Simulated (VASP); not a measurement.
# LuCo3B2 (P6/mmm) in VASP: a series of runs, part 2 of 2

VASP 6.6.1. Earlier steps stand in the parts before.

**3. Relaxation of cell and atoms, PBEsol**

INCAR reads:

```
SYSTEM = LuCo3B2
  ALGO = Fast
  EDIFF = 1E-6
  EDIFFG = -0.005
  ENCUT = 600
  GGA = PS
  IBRION = 2
  ISIF = 3
  ISMEAR = 0
  LASPH = .TRUE.
  LCHARG = .FALSE.
  LREAL = .FALSE.
  LWAVE = .FALSE.
  NELM = 60
  NSW = 100
  PREC = Accurate
  SIGMA = 0.05
```

KPOINTS reads:

```
k-points
0
G
  9 9 10
  0 0 0
```

POSCAR reads:

```
LuCo3B2
1.0
    4.8900042752     -0.0000000028      0.0000000000
   -2.4450021351      4.2348679284      0.0000000000
    0.0000000000      0.0000000000      2.9761885371
Lu Co B
1 3 2
Direct
    0.0000000000      0.0000000000      0.0000000000
    0.5000000000      0.0000000000      0.5000000000
    0.5000000000      0.5000000000      0.5000000000
    0.0000000000      0.5000000000      0.5000000000
    0.3333333333      0.6666666667      0.0000000000
    0.6666666667      0.3333333333      0.0000000000
```

Potentials or basis: VASP PAW PBE potentials, release 64 (Lu, Co, B).

On the command line:

```
$ cat potpaw_PBE.64/Lu/POTCAR potpaw_PBE.64/Co/POTCAR potpaw_PBE.64/B/POTCAR > POTCAR
$ mpirun -np 1 vasp_std > vasp.out
```

OUTCAR:

```text
SYSTEM = LuCo3B2
   EDIFF = 1E-6
   EDIFFG = -0.005
   ENCUT = 600
   GGA = PS
   IBRION = 2
   ISIF = 3
   ISMEAR = 0
   LASPH = .TRUE.
   LREAL = .FALSE.
   NELM = 60
   NSW = 100
   PREC = Accurate

 ion  position               nearest neighbor table
   1  0.000  0.000  0.000-   5 2.82   6 2.82   6 2.82   5 2.82   6 2.82   5 2.82   2 2.86   2 2.86
                             2 2.86   2 2.86   4 2.86   4 2.86   4 2.86   4 2.86   3 2.86   3 2.86
   2  0.500  0.000  0.500-   5 2.05   6 2.05   5 2.05   6 2.05   3 2.45   3 2.45   4 2.45   4 2.45
                             1 2.86   1 2.86   1 2.86   1 2.86
   3  0.500  0.500  0.500-   5 2.05   6 2.05   5 2.05   6 2.05   4 2.45   4 2.45   2 2.45   2 2.45
                             1 2.86   1 2.86   1 2.86   1 2.86
   4  0.000  0.500  0.500-   5 2.05   6 2.05   5 2.05   6 2.05   3 2.45   3 2.45   2 2.45   2 2.45
                             1 2.86   1 2.86   1 2.86   1 2.86
   5  0.333  0.667  0.000-   4 2.05   4 2.05   2 2.05   2 2.05   3 2.05   3 2.05   1 2.82   1 2.82
[... 412 lines left out ...]

 val. band max:        7.9780511085   @ k =   0.0000   0.0000   0.3000
 cond. band min:       8.0213093754   @ k =   0.2222   0.2222   0.5000
 fundamental gap:      0.0432582669
 Fermi energy:         7.9962874314

 k-point     1 :       0.0000    0.0000    0.0000
  band No.  band energies     occupation
      1     -47.1077      2.00000
      2     -17.8515      2.00000
      3     -17.8515      2.00000
      4     -17.4567      2.00000
      5      -3.2361      2.00000
      6       2.0710      2.00000
[... 877 lines left out ...]
     33      11.7347      0.00000
     34      11.7347      0.00000

 [... further k-points ...]

------------------------ aborting loop because EDIFF is reached ----------------------------------------

  FORCE on cell =-STRESS in cart. coord.  units (eV):
  Direction    XX          YY          ZZ          XY          YZ          ZX
  --------------------------------------------------------------------------------------
  -------------------------------------------------------------------------------------
  Total        0.0155424      0.0155424     -0.0085265      0.0000000      0.0000000      0.0000000
  in kB        0.4037902      0.4037902     -0.2215170      0.0000000      0.0000000      0.0000000
  external PRESSURE =       0.1953544 kB  Pullay stress =       0.0000000 kB
[... 21 lines left out ...]
  FREE ENERGIE OF THE ION-ELECTRON SYSTEM (eV)
  ---------------------------------------------------
  free  energy   TOTEN  =       -45.7938533898 eV

  energy  without entropy=      -45.7923626853  energy(sigma->0) =      -45.79310804

 reached required accuracy - stopping structural energy minimisation
```

OSZICAR:

```text
N       E                     dE             d eps       ncg     rms          rms(c)
DAV:   1     0.423827679064E+03    0.42383E+03   -0.26473E+04  6280   0.539E+03
DAV:   2     0.706924274301E+01   -0.41676E+03   -0.40606E+03  4976   0.599E+02
DAV:   3    -0.502171822710E+02   -0.57286E+02   -0.55425E+02  5000   0.200E+02
DAV:   4    -0.554168176920E+02   -0.51996E+01   -0.51306E+01  7656   0.544E+01
[... 253 lines left out ...]
RMM:   3    -0.457938528609E+02    0.15916E-05   -0.68527E-06  4299   0.292E-02    0.416E-03
RMM:   4    -0.457938527617E+02    0.99250E-07   -0.21353E-06  3274   0.100E-02
  20 F= -.45793853E+02 E0= -.45793107E+02  d E =0.136092E-05
       N       E                     dE             d eps       ncg     rms          rms(c)
DAV:   1    -0.457938532979E+02   -0.43697E-06   -0.24110E-06  4002   0.594E-02    0.297E-03
RMM:   2    -0.457938533898E+02   -0.91899E-07   -0.17990E-06  2902   0.125E-02
  21 F= -.45793853E+02 E0= -.45793108E+02  d E =0.732798E-06
```

CONTCAR:

```text
LuCo3B2
   1.00000000000000
     4.8868457517261019   -0.0000000027982475   -0.0000000000000000
    -2.4434228733647139    4.2321325668321581    0.0000000000000000
    -0.0000000000000000   -0.0000000000000000    2.9818519341178771
  Lu              Co              B
     1     3     2
Direct
     0.0000000000000000    0.0000000000000000    0.0000000000000000
     0.5000000000000000    0.0000000000000000    0.5000000000000000
     0.5000000000000000    0.5000000000000000    0.5000000000000000
     0.0000000000000000    0.5000000000000000    0.5000000000000000
     0.3333333332999970    0.6666666667000030    0.0000000000000000
     0.6666666667000030    0.3333333332999970    0.0000000000000000

  0.00000000E+00  0.00000000E+00  0.00000000E+00
  0.00000000E+00  0.00000000E+00  0.00000000E+00
  0.00000000E+00  0.00000000E+00  0.00000000E+00
  0.00000000E+00  0.00000000E+00  0.00000000E+00
  0.00000000E+00  0.00000000E+00  0.00000000E+00
  0.00000000E+00  0.00000000E+00  0.00000000E+00
```

Wall time 22 min (1 thread of Intel Xeon 6975P-C (Granite Rapids), shared host); peak memory 0.39 GiB.

Results:

| Item | Value |
| --- | --- |
| Free energy | -45.7939 eV |
| Relaxed volume | 10.28 Å³/atom |
| Relaxed cell | a = 4.887 Å, b = 4.887 Å, c = 2.982 Å, α = 90.00°, β = 90.00°, γ = 120.00° |
| Space group after relaxing (to 0.1 Å) | P6/mmm (No. 191) |
| Energy gained by relaxing | 0.1 meV/atom |
| Ionic steps | 21 |
| Pressure after relaxing | 0.0 GPa |
| Band gap on the k mesh | zero (bands 29 and 30 overlap by 0.93 eV) |

The path:
```
step  energy change (eV)  largest force (eV/Å)  pressure (GPa)  volume (Å³)
   1              0.0000                0.0000            0.15        61.63
   2             -0.0004                0.0000           -0.01        61.72
   3             -0.0004                0.0000           -0.16        61.72
   4             -0.0004                0.0000           -0.23        61.66
   5             -0.0004                0.0000            0.20        61.65
   6             -0.0004                0.0000            0.23        61.66
   7             -0.0004                0.0000           -0.20        61.75
   8             -0.0004                0.0000           -0.23        61.70
   9             -0.0004                0.0000           -0.01        61.68
  10             -0.0004                0.0000            0.17        61.68
  11             -0.0004                0.0000            0.14        61.69
  12             -0.0004                0.0000           -0.02        61.70
  13             -0.0004                0.0000           -0.07        61.70
  14             -0.0004                0.0000           -0.58        61.67
  15             -0.0003                0.0000            0.36        61.60
  16             -0.0004                0.0000            0.56        61.63
  17             -0.0004                0.0000            0.26        61.65
  18             -0.0004                0.0000            0.21        61.66
  19             -0.0004                0.0000            0.25        61.67
  20             -0.0004                0.0000            0.08        61.67
  21             -0.0004                0.0000            0.02        61.67
```

Final structure:
```
CELL_PARAMETERS angstrom
4.88685 0.00000 0.00000
-2.44342 4.23213 0.00000
0.00000 0.00000 2.98185
ATOMIC_POSITIONS crystal
Lu 0.00000 0.00000 0.00000
Co 0.50000 0.00000 0.50000
Co 0.50000 0.50000 0.50000
Co 0.00000 0.50000 0.50000
B 0.33333 0.66667 0.00000
B 0.66667 0.33333 0.00000
```

Levels at points of the mesh, in eV from the Fermi level:
```
           k point  band 25  band 26  band 27  band 28  band 29  band 30  band 31  band 32  band 33  band 34
(0.00, 0.00, 0.00)    -0.68    -0.68    -0.60    -0.60    -0.33     0.63     1.33     1.61     1.82     1.82
(0.00, 0.00, 0.50)    -0.76    -0.68    -0.48    -0.48    -0.47    -0.47    -0.22    -0.22     0.64     4.46
```

Caveat: the PAW data sets were made with another functional, which shifts forces and pressure a little; spin-orbit coupling is left out, which moves the levels of the heavy elements; the run has no spin polarisation. Spin polarisation is off, so any magnetic state and its effect on volume and gap are missing.

The gap in the log of VASP goes by the Fermi energy; the results here count the filled bands.